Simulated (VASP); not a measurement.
# GaNi (Pm-3m) in VASP: single point with PBEsol+D3(BJ)

Aim: the single point of GaNi with PBEsol+D3(BJ).

All numbers are computed with VASP 6.6.1; they aren't measurements. Logs are shortened: lines on timing, memory, paths and dates and some standing lists are left out, and cuts for length are marked.

## (1) The cell of the first run

Symmetry: Pm-3m, No. 221, cubic system. Conventional cell: a = 2.886 Å, b = 2.886 Å, c = 2.886 Å, α = 90.00°, β = 90.00°, γ = 90.00°. Ga (site symmetry m-3m) has 8 Ni at 2.50 Å and 6 Ga at 2.89 Å within 3.3 Å. Ni (site symmetry m-3m) has 8 Ga at 2.50 Å and 6 Ni at 2.89 Å within 3.3 Å.

## (2) Single point, PBEsol+D3(BJ), collinear spin, ferromagnetic start

INCAR reads:

```
SYSTEM = GaNi
ALGO     = Normal         ! electronic algorithm
EDIFF    = 1E-6           ! SCF threshold, eV
ENCUT    = 600            ! plane-wave cutoff, eV
GGA      = PS             ! functional
GGA_COMPAT= .False.      
ISIF     = 2              ! what is computed and relaxed
ISMEAR   = -1             ! smearing method
ISPIN    = 2              ! spin polarisation
IVDW     = 12             ! dispersion correction
LASPH    = .True.         ! aspherical terms in the spheres
LCHARG   = .False.        ! write CHGCAR
LMAXMIX  = 4              ! l up to which the mixer works
LORBIT   = 11             ! projections on sites
LREAL    = .False.        ! projectors in reciprocal space
LWAVE    = .False.        ! write WAVECAR
MAGMOM   = 0 0 1 1        ! initial moments
NBANDS   = 35             ! bands
NELM     = 200            ! most SCF steps
PREC     = Accurate       ! precision mode
SIGMA    = 0.1            ! smearing width, eV
```

KPOINTS reads:

```
k-points
0
Gamma
  4 8 8
  0 0 0
```

POSCAR reads:

```
GaNi
1.0
    5.7720000000      0.0000000000      0.0000000000
    0.0000000000      2.8860000000      0.0000000000
    0.0000000000      0.0000000000      2.8860000000
Ga Ni
2 2
Direct
    0.0000000000      0.0000000000      0.0000000000
    0.5000000000      0.0000000000      0.0000000000
    0.2500000000      0.5000000000      0.5000000000
    0.7500000000      0.5000000000      0.5000000000
```

Potentials or basis: VASP PAW PBE potentials, release 64 (Ga_d, Ni).

Launch:

```bash
> cat potpaw_PBE.64/Ga_d/POTCAR potpaw_PBE.64/Ni/POTCAR > POTCAR
> mpirun -np 1 vasp_std > vasp.out
```

OUTCAR:

```text
SYSTEM = GaNi
   EDIFF = 1E-6
   ENCUT = 600
   GGA = PS
   ISIF = 2
   ISMEAR = -1
   ISPIN = 2
   IVDW = 12
   LASPH = .True.
   LORBIT = 11
   LREAL = .False.
   NELM = 200
   PREC = Accurate
 IVDW          = 12

 ion  position               nearest neighbor table
   1  0.000  0.000  0.000-   3 2.50   4 2.50   3 2.50   4 2.50   3 2.50   4 2.50   3 2.50   4 2.50
                             2 2.89   2 2.89
   2  0.500  0.000  0.000-   3 2.50   4 2.50   3 2.50   4 2.50   3 2.50   4 2.50   3 2.50   4 2.50
                             1 2.89   1 2.89
   3  0.250  0.500  0.500-   1 2.50   2 2.50   1 2.50   2 2.50   1 2.50   2 2.50   1 2.50   2 2.50
                             4 2.89   4 2.89
   4  0.750  0.500  0.500-   1 2.50   2 2.50   1 2.50   2 2.50   1 2.50   2 2.50   1 2.50   2 2.50
                             3 2.89   3 2.89

  LATTYP: Found a simple tetragonal cell.
 ALAT       =     2.8860000000
 C/A-ratio  =     2.0000000000

  Lattice vectors:

 A1 = (   0.0000000000,   2.8860000000,   0.0000000000)
 A2 = (   0.0000000000,   0.0000000000,   2.8860000000)
 A3 = (   5.7720000000,   0.0000000000,   0.0000000000)

Analysis of symmetry for initial positions (statically):
=====================================================================
 Subroutine PRICEL returns following result:

  LATTYP: Found a simple cubic cell.
 ALAT       =     2.8860000000

  Lattice vectors:

 A1 = (   2.8860000000,   0.0000000000,   0.0000000000)
 A2 = (   0.0000000000,   2.8860000000,   0.0000000000)
 A3 = (   0.0000000000,   0.0000000000,   2.8860000000)

   2 primitive cells build up your supercell.

 Routine SETGRP: Setting up the symmetry group for a
 simple tetragonal supercell.

 Subroutine GETGRP returns: Found 16 space group operations
 (whereof 16 operations were pure point group operations)
 out of a pool of 16 trial point group operations.

The static configuration has the point symmetry D_4h.

Analysis of symmetry for dynamics (positions and initial velocities):
=====================================================================
 Subroutine PRICEL returns following result:

  LATTYP: Found a simple cubic cell.
 ALAT       =     2.8860000000

  Lattice vectors:

 A1 = (   2.8860000000,   0.0000000000,   0.0000000000)
 A2 = (   0.0000000000,   2.8860000000,   0.0000000000)
 A3 = (   0.0000000000,   0.0000000000,   2.8860000000)

   2 primitive cells build up your supercell.

 Routine SETGRP: Setting up the symmetry group for a
 simple tetragonal supercell.

 Subroutine GETGRP returns: Found 16 space group operations
 (whereof 16 operations were pure point group operations)
 out of a pool of 16 trial point group operations.

The dynamic configuration has the point symmetry D_4h.

Analysis of structural, dynamic, and magnetic symmetry:
=====================================================================
 Subroutine PRICEL returns following result:

  LATTYP: Found a simple cubic cell.
 ALAT       =     2.8860000000

  Lattice vectors:

 A1 = (   2.8860000000,   0.0000000000,   0.0000000000)
 A2 = (   0.0000000000,   2.8860000000,   0.0000000000)
 A3 = (   0.0000000000,   0.0000000000,   2.8860000000)

   2 primitive cells build up your supercell.

 Routine SETGRP: Setting up the symmetry group for a
 simple tetragonal supercell.

 Subroutine GETGRP returns: Found 16 space group operations
 (whereof 16 operations were pure point group operations)
 out of a pool of 16 trial point group operations.

The overall configuration has the point symmetry D_4h.

 Subroutine INISYM returns: Found 16 space group operations
 (whereof 16 operations are pure point group operations),
 and found     2 'primitive' translations

----------------------------------------------------------------------------------------

                                     Primitive cell

  volume of cell :      24.0375

  direct lattice vectors                    reciprocal lattice vectors
     2.886000000  0.000000000  0.000000000     0.346500347  0.000000000  0.000000000
     0.000000000  2.886000000  0.000000000     0.000000000  0.346500347  0.000000000
     0.000000000  0.000000000  2.886000000     0.000000000  0.000000000  0.346500347

  length of vectors
     2.886000000  2.886000000  2.886000000     0.346500347  0.346500347  0.346500347

  position of ions in fractional coordinates (direct lattice)
     0.000000000  0.000000000  0.000000000
     0.500000000  0.500000000  0.500000000

  ion indices of the primitive-cell ions
   primitive index   ion index
                 1           1
                 2           3

----------------------------------------------------------------------------------------

 KPOINTS: k-points

Automatic generation of k-mesh.
 Grid dimensions read from file:
 generate k-points for:    4    8    8

 Generating k-lattice:

  Cartesian coordinates                     Fractional coordinates (reciprocal lattice)
     0.043312543  0.000000000  0.000000000     0.250000000  0.000000000  0.000000000
     0.000000000  0.043312543  0.000000000     0.000000000  0.125000000  0.000000000
     0.000000000  0.000000000  0.043312543     0.000000000  0.000000000  0.125000000

  Length of vectors
     0.043312543  0.043312543  0.043312543

  Shift w.r.t. Gamma in fractional coordinates (k-lattice)
     0.000000000  0.000000000  0.000000000

 Subroutine IBZKPT returns following result:
 ===========================================

 Found     45 irreducible k-points:

 Following reciprocal coordinates:
            Coordinates               Weight
  0.000000  0.000000  0.000000      1.000000
  0.250000  0.000000  0.000000      2.000000
  0.500000  0.000000  0.000000      1.000000
  0.000000  0.125000  0.000000      4.000000
  0.250000  0.125000  0.000000      8.000000
  0.500000  0.125000  0.000000      4.000000
[... 16 lines left out ...]
  0.250000  0.375000  0.125000     16.000000
  0.500000  0.375000  0.125000      8.000000
 [... further k-points ...]
   k-points           NKPTS =     45   k-points in BZ     NKDIM =     45   number of bands    NBANDS=     35
   number of dos      NEDOS =    301   number of ions     NIONS =      4
   total plane-waves  NPLWV =  27648
   dimension x,y,z NGX =    48 NGY =   24 NGZ =   24
   dimension x,y,z NGXF=    96 NGYF=   48 NGZF=   48
   ions per type =               2   2
   NGX,Y,Z   is equivalent  to a cutoff of  13.83, 13.83, 13.83 a.u.
   NGXF,Y,Z  is equivalent  to a cutoff of  27.65, 27.65, 27.65 a.u.
 SYSTEM =  GaNi
   PREC   = accura    normal or accurate (medium, high low for compatibility)
   ISTART =      0    job   : 0-new  1-cont  2-samecut
   ICHARG =      2    charge: 1-file 2-atom 10-const
   ISPIN  =      2    spin polarized calculation?
   LNONCOLLINEAR =      F non collinear calculations
   LSORBIT =      F    spin-orbit coupling
   LASPH  =      T    aspherical Exc in radial PAW
   ENCUT  =  600.0 eV  44.10 Ry    6.64 a.u.  11.53  5.76  5.76*2*pi/ulx,y,z
   NELM   =    200;   NELMIN=  2; NELMDL= -5     # of ELM steps
   EDIFF  = 0.1E-05   stopping-criterion for ELM
   LREAL  =      F    real-space projection
   EDIFFG = 0.1E-04   stopping-criterion for IOM
   NSW    =      0    number of steps for IOM
   IBRION =     -1    ionic relax: 0-MD 1-quasi-New 2-CG
   NFREE  =      0    steps in history (QN), initial steepest desc. (CG)
   ISIF   =      2    stress and relaxation
   ISYM   =      2    0-nonsym 1-usesym 2-fastsym
   POTIM  = 0.5000    time-step for ionic-motion
   TEBEG  =    0.0;   TEEND  =   0.0 temperature during run
   PSTRESS=    0.0 pullay stress
   NELECT =      46.0000    total number of electrons
   NUPDOWN=      -1.0000    fix difference up-down
   EMIN   =  10.00;   EMAX   =-10.00  energy-range for DOS
   EFERMI =   0.00;   METHOD = LEGACY
   ISMEAR =    -1;   SIGMA  =   0.10  broadening in eV -4-tet -1-fermi 0-gaus
   EFERMI_NEDOS =   21; number of points for ismear=-14 and -15
   IALGO  =     38    algorithm
   IMIX   =      4    mixing-type and parameters
     AMIX     =   0.40;   BMIX     =  1.00
     AMIX_MAG =   1.60;   BMIX_MAG =  1.00
  volume/ion in A,a.u.               =      12.02        81.11
  Fermi-wavevector in a.u.,A,eV,Ry     =   1.613198  3.048503 35.407925  2.602409
  Thomas-Fermi vector in A             =   2.708306
   LORBIT       =     11    0 simple, 1 ext, 2 COOP (PROOUT), +10 PAW based schemes
   GGA     = PS    functional components
   LHFCALC =     F    Hartree Fock is set to
   AEXX    =    0.0000 exact exchange contribution
   IVDW    =    12    specifies the selected vdW correction
   LEPSILON=     F    determine dielectric tensor
   LRPA    =     F    only Hartree local field effects (RPA)
 spin polarized calculation
  energy-cutoff  :      600.00
  volume of cell :       48.07
 maximum number of plane-waves:      1624
 NGX is ok and might be reduce to    48
   NGX = 23   NGY = 11   NGZ = 11

 number of electron      46.0000063 magnetization      -0.0011054

 number of electron      46.0000063 magnetization       0.0011557

 Free energy of the ion-electron system (eV)
  ---------------------------------------------------
  ext. energy  EPLUGINS =         0.00000000
  ---------------------------------------------------
  free energy    TOTEN  =       -20.69278730 eV

  energy without entropy =      -20.62933574  energy(sigma->0) =      -20.66106152

 E-fermi :   9.2586     XC(G=0): -13.2424

 val. band max:        9.2216184729   @ k =   0.2500   0.2500   0.1250
 cond. band min:       9.2727043825   @ k =   0.0000   0.5000   0.2500
 fundamental gap:      0.0510859097
 Fermi energy:         9.2586265242

 spin component 1

 k-point     1 :       0.0000    0.0000    0.0000
  band No.  band energies     occupation
      1      -5.9134      1.00000
      2      -5.9134      1.00000
      3      -5.8617      1.00000
      4      -5.6738      1.00000
      5      -5.6738      1.00000
      6      -5.6692      1.00000
[... 27 lines left out ...]
     34      21.4124      0.00000
     35      22.6045      0.00000
[... 843 lines left out ...]
      5      -5.6880      1.00000
      6      -5.6880      1.00000
[... 27 lines left out ...]
     34      24.3396      0.00000
     35      25.6391      0.00000

 [... further k-points ...]

 spin component 2

 k-point     1 :       0.0000    0.0000    0.0000
  band No.  band energies     occupation
      1      -5.9134      1.00000
      2      -5.9134      1.00000
      3      -5.8616      1.00000
      4      -5.6737      1.00000
      5      -5.6737      1.00000
      6      -5.6691      1.00000
[... 27 lines left out ...]
     34      21.4127      0.00000
     35      22.6047      0.00000
[... 843 lines left out ...]
      5      -5.6880      1.00000
      6      -5.6880      1.00000
[... 27 lines left out ...]
     34      24.3398      0.00000
     35      25.6394      0.00000

 [... further k-points ...]

------------------------ aborting loop because EDIFF is reached ----------------------------------------

 Edisp (eV)   -1.69480

 E8    (eV) :    -1.1453

  FORCE on cell =-STRESS in cart. coord.  units (eV):
  Direction    XX          YY          ZZ          XY          YZ          ZX
  --------------------------------------------------------------------------------------
  -------------------------------------------------------------------------------------
  Total      -2.23959    -2.23951    -2.23951    -0.00000     0.00000    -0.00000
  in kB     -74.63808   -74.63541   -74.63541    -0.00000     0.00000    -0.00000
  external pressure =      -74.64 kB  Pullay stress =        0.00 kB

 VOLUME and BASIS-vectors are now :
 -----------------------------------------------------------------------------
  energy-cutoff  :      600.00
  volume of cell :       48.07
      direct lattice vectors                 reciprocal lattice vectors
     5.772000000  0.000000000  0.000000000     0.173250173  0.000000000  0.000000000
     0.000000000  2.886000000  0.000000000     0.000000000  0.346500347  0.000000000
     0.000000000  0.000000000  2.886000000     0.000000000  0.000000000  0.346500347

 POSITION                                       TOTAL-FORCE (eV/Angst)
 -----------------------------------------------------------------------------------
      0.00000      0.00000      0.00000        -0.000000      0.000000      0.000000
      2.88600      0.00000      0.00000        -0.000000     -0.000000     -0.000000
      1.44300      1.44300      1.44300        -0.000000      0.000000      0.000000
      4.32900      1.44300      1.44300         0.000000      0.000000     -0.000000
 -----------------------------------------------------------------------------------
    total drift:                                0.000000      0.000000      0.000000

  FREE ENERGIE OF THE ION-ELECTRON SYSTEM (eV)
  ---------------------------------------------------
  free  energy   TOTEN  =       -22.3875877358 eV

  energy  without entropy=      -22.3241361685  energy(sigma->0) =      -22.35586195

 total charge

# of ion       s       p       d       tot
------------------------------------------
    1        0.839   0.872  10.039  11.751
    2        0.839   0.872  10.039  11.751
    3        0.436   0.479   8.500   9.415
    4        0.436   0.479   8.500   9.415
--------------------------------------------------
tot          2.549   2.703  37.078  42.331

 magnetization (x)

# of ion       s       p       d       tot
------------------------------------------
    1       -0.000   0.000   0.000   0.000
    2       -0.000   0.000   0.000   0.000
    3        0.000   0.000  -0.000  -0.000
    4        0.000   0.000  -0.000  -0.000
--------------------------------------------------
tot          0.000   0.000  -0.000  -0.000
```

Run time: 64 s. Hardware: 1 thread of Intel Xeon Platinum 8559C (Emerald Rapids), shared host; peak memory 0.28 GiB.

What came out:

- Free energy: -22.3876 eV
- Pressure: -7.5 GPa
- Band gap on the k mesh: zero (filled and empty bands overlap)
- Net moment: 0.00 μB per cell
- Valence electrons inside the program's atomic spheres: Ga 11.75; Ni 9.41
- Dispersion energy per atom: -0.424 eV

Caveat: three body term missing; the cell stands under tension; the moments typed at the start vanished in this run; the PAW data sets were made with another functional, which shifts forces and pressure a little.

The gap in the log of VASP goes by the Fermi energy; the results here count the filled bands.